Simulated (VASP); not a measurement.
# MnZn3 (Pm-3m) in VASP: single point with PBEsol

Aim: the single point of MnZn3 with PBEsol.

Program: VASP 6.6.1. These are calculated values, not measurements. Logs are shortened: lines on timing, memory, paths and dates and some standing lists are left out, and cuts for length are marked.

## Step 1: The cell of the first run

Symmetry: Pm-3m, No. 221, cubic system. The conventional cell has a = 3.860 Å, b = 3.860 Å, c = 3.860 Å, α = 90.00°, β = 90.00°, γ = 90.00°. Mn (site symmetry m-3m) has 12 Zn at 2.73 Å within 3.6 Å. Within 3.6 Å of Zn (site symmetry 4/mmm) lie 4 Mn at 2.73 Å and 8 Zn at 2.73 Å. Zn (site symmetry 4/mmm) has 4 Mn at 2.73 Å and 8 Zn at 2.73 Å within 3.6 Å.

## Step 2: Single point, PBEsol

Contents of INCAR:

```
PREC = Accurate
ENCUT = 520
EDIFF = 1E-7
ISMEAR = -1
SIGMA = 0.05
LREAL = F
LASPH = T
NELM = 60
ALGO = Normal
ISIF = 2
LWAVE = F
LCHARG = F
GGA = PS
NBANDS = 59
```

Contents of KPOINTS:

```
Automatic mesh
0
Gamma
  8 4 8
```

Contents of POSCAR:

```
MnZn3
1.0
    3.8600000000      0.0000000000      0.0000000000
    0.0000000000      7.7200000000      0.0000000000
    0.0000000000      0.0000000000      3.8600000000
Mn Zn
2 6
Direct
    0.0000000000      0.0000000000      0.0000000000
    0.0000000000      0.5000000000      0.0000000000
    0.0000000000      0.2500000000      0.5000000000
    0.5000000000      0.0000000000      0.5000000000
    0.5000000000      0.2500000000      0.0000000000
    0.0000000000      0.7500000000      0.5000000000
    0.5000000000      0.5000000000      0.5000000000
    0.5000000000      0.7500000000      0.0000000000
```

Potentials or basis: VASP PAW PBE potentials, release 64 (Mn_pv, Zn).

Command:

```
> cat potpaw_PBE.64/Mn_pv/POTCAR potpaw_PBE.64/Zn/POTCAR > POTCAR
> mpirun -np 1 vasp_std > vasp.out
```

OUTCAR:

```text
PREC = Accurate
   ENCUT = 520
   EDIFF = 1E-7
   ISMEAR = -1
   LREAL = F
   LASPH = T
   NELM = 60
   ISIF = 2
   GGA = PS

 ion  position               nearest neighbor table
   1  0.000  0.000  0.000-   3 2.73   4 2.73   5 2.73   6 2.73   8 2.73   3 2.73   4 2.73   6 2.73
                             4 2.73   5 2.73   8 2.73   4 2.73
   2  0.000  0.500  0.000-   3 2.73   5 2.73   6 2.73   7 2.73   8 2.73   3 2.73   6 2.73   7 2.73
                             5 2.73   7 2.73   8 2.73   7 2.73
   3  0.000  0.250  0.500-   1 2.73   2 2.73   4 2.73   5 2.73   7 2.73   1 2.73   2 2.73   5 2.73
                             4 2.73   5 2.73   7 2.73   5 2.73
   4  0.500  0.000  0.500-   1 2.73   3 2.73   5 2.73   6 2.73   8 2.73   1 2.73   5 2.73   8 2.73
                             1 2.73   3 2.73   6 2.73   1 2.73
   5  0.500  0.250  0.000-   1 2.73   2 2.73   3 2.73   4 2.73   7 2.73   3 2.73   4 2.73   7 2.73
                             1 2.73   2 2.73   3 2.73   3 2.73
   6  0.000  0.750  0.500-   1 2.73   2 2.73   4 2.73   7 2.73   8 2.73   1 2.73   2 2.73   8 2.73
                             4 2.73   7 2.73   8 2.73   8 2.73
   7  0.500  0.500  0.500-   2 2.73   3 2.73   5 2.73   6 2.73   8 2.73   2 2.73   5 2.73   8 2.73
                             2 2.73   3 2.73   6 2.73   2 2.73
   8  0.500  0.750  0.000-   1 2.73   2 2.73   4 2.73   6 2.73   7 2.73   4 2.73   6 2.73   7 2.73
                             1 2.73   2 2.73   6 2.73   6 2.73

  LATTYP: Found a simple tetragonal cell.
 ALAT       =     3.8600000000
 C/A-ratio  =     2.0000000000

  Lattice vectors:

 A1 = (  -3.8600000000,   0.0000000000,   0.0000000000)
 A2 = (   0.0000000000,   0.0000000000,   3.8600000000)
 A3 = (   0.0000000000,   7.7200000000,   0.0000000000)

Analysis of symmetry for initial positions (statically):
=====================================================================
 Subroutine PRICEL returns following result:

  LATTYP: Found a simple cubic cell.
 ALAT       =     3.8600000000

  Lattice vectors:

 A1 = (   3.8600000000,   0.0000000000,   0.0000000000)
 A2 = (   0.0000000000,   3.8600000000,   0.0000000000)
 A3 = (   0.0000000000,   0.0000000000,   3.8600000000)

   2 primitive cells build up your supercell.

 Routine SETGRP: Setting up the symmetry group for a
 simple tetragonal supercell.

 Subroutine GETGRP returns: Found 16 space group operations
 (whereof 16 operations were pure point group operations)
 out of a pool of 16 trial point group operations.

The static configuration has the point symmetry D_4h.

Analysis of symmetry for dynamics (positions and initial velocities):
=====================================================================
 Subroutine PRICEL returns following result:

  LATTYP: Found a simple cubic cell.
 ALAT       =     3.8600000000

  Lattice vectors:

 A1 = (   3.8600000000,   0.0000000000,   0.0000000000)
 A2 = (   0.0000000000,   3.8600000000,   0.0000000000)
 A3 = (   0.0000000000,   0.0000000000,   3.8600000000)

   2 primitive cells build up your supercell.

 Routine SETGRP: Setting up the symmetry group for a
 simple tetragonal supercell.

 Subroutine GETGRP returns: Found 16 space group operations
 (whereof 16 operations were pure point group operations)
 out of a pool of 16 trial point group operations.

The dynamic configuration has the point symmetry D_4h.

 Subroutine INISYM returns: Found 16 space group operations
 (whereof 16 operations are pure point group operations),
 and found     2 'primitive' translations

----------------------------------------------------------------------------------------

                                     Primitive cell

  volume of cell :      57.5125

  direct lattice vectors                    reciprocal lattice vectors
     3.860000000  0.000000000  0.000000000     0.259067358  0.000000000  0.000000000
     0.000000000  3.860000000  0.000000000     0.000000000  0.259067358  0.000000000
     0.000000000  0.000000000  3.860000000     0.000000000  0.000000000  0.259067358

  length of vectors
     3.860000000  3.860000000  3.860000000     0.259067358  0.259067358  0.259067358

  position of ions in fractional coordinates (direct lattice)
     0.000000000  0.000000000  0.000000000
     0.000000000  0.500000000  0.500000000
     0.500000000  0.000000000  0.500000000
     0.500000000  0.500000000  0.000000000

  ion indices of the primitive-cell ions
   primitive index   ion index
                 1           1
                 2           3
                 3           4
                 4           5

----------------------------------------------------------------------------------------

 KPOINTS: Automatic mesh

Automatic generation of k-mesh.
 Grid dimensions read from file:
 generate k-points for:    8    4    8

 Generating k-lattice:

  Cartesian coordinates                     Fractional coordinates (reciprocal lattice)
     0.032383420  0.000000000  0.000000000     0.125000000  0.000000000  0.000000000
     0.000000000  0.032383420  0.000000000     0.000000000  0.250000000  0.000000000
     0.000000000  0.000000000  0.032383420     0.000000000  0.000000000  0.125000000

  Length of vectors
     0.032383420  0.032383420  0.032383420

  Shift w.r.t. Gamma in fractional coordinates (k-lattice)
     0.000000000  0.000000000  0.000000000

 Subroutine IBZKPT returns following result:
 ===========================================

 Found     45 irreducible k-points:

 Following reciprocal coordinates:
            Coordinates               Weight
  0.000000  0.000000  0.000000      1.000000
  0.125000  0.000000  0.000000      4.000000
  0.250000  0.000000  0.000000      4.000000
  0.375000  0.000000  0.000000      4.000000
  0.500000  0.000000  0.000000      2.000000
  0.000000  0.250000  0.000000      2.000000
[... 16 lines left out ...]
  0.500000  0.250000  0.125000      8.000000
  0.125000  0.500000  0.125000      4.000000
 [... further k-points ...]
   k-points           NKPTS =     45   k-points in BZ     NKDIM =     45   number of bands    NBANDS=     59
   number of dos      NEDOS =    301   number of ions     NIONS =      8
   total plane-waves  NPLWV =  54000
   dimension x,y,z NGX =    30 NGY =   60 NGZ =   30
   dimension x,y,z NGXF=    60 NGYF=  120 NGZF=   60
   ions per type =               2   6
   NGX,Y,Z   is equivalent  to a cutoff of  12.92, 12.92, 12.92 a.u.
   NGXF,Y,Z  is equivalent  to a cutoff of  25.84, 25.84, 25.84 a.u.
 SYSTEM =  unknown system
   PREC   = accura    normal or accurate (medium, high low for compatibility)
   ISTART =      0    job   : 0-new  1-cont  2-samecut
   ICHARG =      2    charge: 1-file 2-atom 10-const
   ISPIN  =      1    spin polarized calculation?
   LNONCOLLINEAR =      F non collinear calculations
   LSORBIT =      F    spin-orbit coupling
   LASPH  =      T    aspherical Exc in radial PAW
   ENCUT  =  520.0 eV  38.22 Ry    6.18 a.u.   7.18 14.35  7.18*2*pi/ulx,y,z
   NELM   =     60;   NELMIN=  2; NELMDL= -5     # of ELM steps
   EDIFF  = 0.1E-06   stopping-criterion for ELM
   LREAL  =      F    real-space projection
   EDIFFG = 0.1E-05   stopping-criterion for IOM
   NSW    =      0    number of steps for IOM
   IBRION =     -1    ionic relax: 0-MD 1-quasi-New 2-CG
   NFREE  =      0    steps in history (QN), initial steepest desc. (CG)
   ISIF   =      2    stress and relaxation
   ISYM   =      2    0-nonsym 1-usesym 2-fastsym
   POTIM  = 0.5000    time-step for ionic-motion
   TEBEG  =    0.0;   TEEND  =   0.0 temperature during run
   PSTRESS=    0.0 pullay stress
   NELECT =      98.0000    total number of electrons
   NUPDOWN=      -1.0000    fix difference up-down
   EMIN   =  10.00;   EMAX   =-10.00  energy-range for DOS
   EFERMI =   0.00;   METHOD = LEGACY
   ISMEAR =    -1;   SIGMA  =   0.05  broadening in eV -4-tet -1-fermi 0-gaus
   EFERMI_NEDOS =   21; number of points for ismear=-14 and -15
   IALGO  =     38    algorithm
   IMIX   =      4    mixing-type and parameters
     AMIX     =   0.40;   BMIX     =  1.00
     AMIX_MAG =   1.60;   BMIX_MAG =  1.00
  volume/ion in A,a.u.               =      14.38        97.03
  Fermi-wavevector in a.u.,A,eV,Ry     =   1.551980  2.932818 32.771578  2.408643
  Thomas-Fermi vector in A             =   2.656422
   LORBIT       =      0    0 simple, 1 ext, 2 COOP (PROOUT), +10 PAW based schemes
   GGA     = PS    functional components
   LHFCALC =     F    Hartree Fock is set to
   AEXX    =    0.0000 exact exchange contribution
   IVDW    =     0    specifies the selected vdW correction
   LEPSILON=     F    determine dielectric tensor
   LRPA    =     F    only Hartree local field effects (RPA)
 non-spin polarized calculation
  energy-cutoff  :      520.00
  volume of cell :      115.02
 maximum number of plane-waves:      3164
 NGX is ok and might be reduce to    30
   NGX = 15   NGY = 29   NGZ = 15

 number of electron      97.9999802 magnetization

 Free energy of the ion-electron system (eV)
  ---------------------------------------------------
  ext. energy  EPLUGINS =         0.00000000
  ---------------------------------------------------
  free energy    TOTEN  =       -27.48661016 eV

  energy without entropy =      -27.37554054  energy(sigma->0) =      -27.43107535

 E-fermi :   3.9472     XC(G=0): -12.1134

 val. band max:        3.9362146494   @ k =   0.2500   0.0000   0.1250
 cond. band min:       3.9499224070   @ k =   0.5000   0.5000   0.5000
 fundamental gap:      0.0137077576
 Fermi energy:         3.9472218141

 k-point     1 :       0.0000    0.0000    0.0000
  band No.  band energies     occupation
      1     -43.4993      2.00000
      2     -43.4963      2.00000
      3     -43.4963      2.00000
      4     -43.4963      2.00000
      5     -43.4962      2.00000
      6     -43.4962      2.00000
[... 51 lines left out ...]
     58       8.0824      0.00000
     59       8.0824      0.00000

 k-point     2 :       0.1250    0.0000    0.0000
  band No.  band energies     occupation
      1     -43.4992      2.00000
      2     -43.4967      2.00000
      3     -43.4966      2.00000
      4     -43.4963      2.00000
      5     -43.4963      2.00000
      6     -43.4962      2.00000
[... 51 lines left out ...]
     58       8.3919      0.00000
     59       8.4344      0.00000

 k-point     3 :       0.2500    0.0000    0.0000
  band No.  band energies     occupation
      1     -43.4991      2.00000
      2     -43.4978      2.00000
      3     -43.4976      2.00000
      4     -43.4962      2.00000
      5     -43.4962      2.00000
      6     -43.4962      2.00000
[... 1238 lines left out ...]
      5     -43.4965      2.00000
      6     -43.4965      2.00000
[... 51 lines left out ...]
     58       8.3264      0.00000
     59       9.8305      0.00000

 k-point    24 :       0.1250    0.5000    0.1250
  band No.  band energies     occupation
      1     -43.4977      2.00000
      2     -43.4977      2.00000
      3     -43.4967      2.00000
      4     -43.4967      2.00000
      5     -43.4966      2.00000
      6     -43.4966      2.00000
[... 51 lines left out ...]
     58       9.5459      0.00000
     59      10.0539      0.00000

 [... further k-points ...]

------------------------ aborting loop because EDIFF is reached ----------------------------------------

  FORCE on cell =-STRESS in cart. coord.  units (eV):
  Direction    XX          YY          ZZ          XY          YZ          ZX
  --------------------------------------------------------------------------------------
  -------------------------------------------------------------------------------------
  Total      -10.4370066    -10.4368507    -10.4370066      0.0000000      0.0000000      0.0000000
  in kB     -145.3766418   -145.3744694   -145.3766418      0.0000000      0.0000000      0.0000000
  external PRESSURE =    -145.3759177 kB  Pullay stress =       0.0000000 kB

 VOLUME and BASIS-vectors are now :
 -----------------------------------------------------------------------------
  energy-cutoff  :      520.00
  volume of cell :      115.02
      direct lattice vectors                 reciprocal lattice vectors
     3.860000000  0.000000000  0.000000000     0.259067358  0.000000000  0.000000000
     0.000000000  7.720000000  0.000000000     0.000000000  0.129533679  0.000000000
     0.000000000  0.000000000  3.860000000     0.000000000  0.000000000  0.259067358

 POSITION                                       TOTAL-FORCE (eV/Angst)
 -----------------------------------------------------------------------------------
      0.00000      0.00000      0.00000         0.000000     -0.000000      0.000000
      0.00000      3.86000      0.00000         0.000000     -0.000000      0.000000
      0.00000      1.93000      1.93000         0.000000      0.000000      0.000000
      1.93000      0.00000      1.93000        -0.000000     -0.000000     -0.000000
      1.93000      1.93000      0.00000         0.000000      0.000000      0.000000
      0.00000      5.79000      1.93000         0.000000      0.000000      0.000000
      1.93000      3.86000      1.93000        -0.000000     -0.000000     -0.000000
      1.93000      5.79000      0.00000         0.000000      0.000000      0.000000
 -----------------------------------------------------------------------------------
    total drift:                                0.000000      0.000000      0.000000

  FREE ENERGIE OF THE ION-ELECTRON SYSTEM (eV)
  ---------------------------------------------------
  free  energy   TOTEN  =       -27.4866101630 eV

  energy  without entropy=      -27.3755405384  energy(sigma->0) =      -27.43107535
```

It took 5 min on 1 thread of Intel Xeon Platinum 8259CL at 2.50GHz (Skylake/Cascade Lake), shared host; peak memory 0.38 GiB.

Results:

```yaml
Free_energy: -27.4866 eV
Pressure: -14.5 GPa
Band_gap_on_the_k_mesh: zero (bands 49 and 50 overlap by 0.78 eV)
```

Levels at points of the mesh, in eV from the Fermi level:
| k point | band 48 | band 49 | band 50 | band 51 | band 52 | band 53 |
| --- | --- | --- | --- | --- | --- | --- |
| (0.00, 0.00, 0.00) | -0.09 | -0.07 | -0.07 | -0.07 | -0.07 | 3.84 |
| (0.50, 0.00, 0.00) | -0.09 | -0.07 | -0.06 | 0.34 | 0.62 | 3.84 |
| (0.00, 0.50, 0.00) | -0.22 | -0.08 | -0.08 | 1.45 | 1.45 | 1.45 |
| (0.50, 0.50, 0.00) | -0.49 | -0.04 | -0.04 | 1.11 | 1.11 | 1.25 |
| (0.50, 0.00, 0.50) | -0.80 | -0.80 | -0.06 | 0.07 | 0.07 | 0.34 |
| (0.50, 0.50, 0.50) | -1.06 | -0.22 | -0.22 | 0.00 | 0.00 | 0.31 |

Caveat: the cell stands under tension; the PAW data sets were made with another functional, which shifts forces and pressure a little; the run has no spin polarisation. Spin polarisation is off, so any magnetic state and its effect on volume and gap are missing.
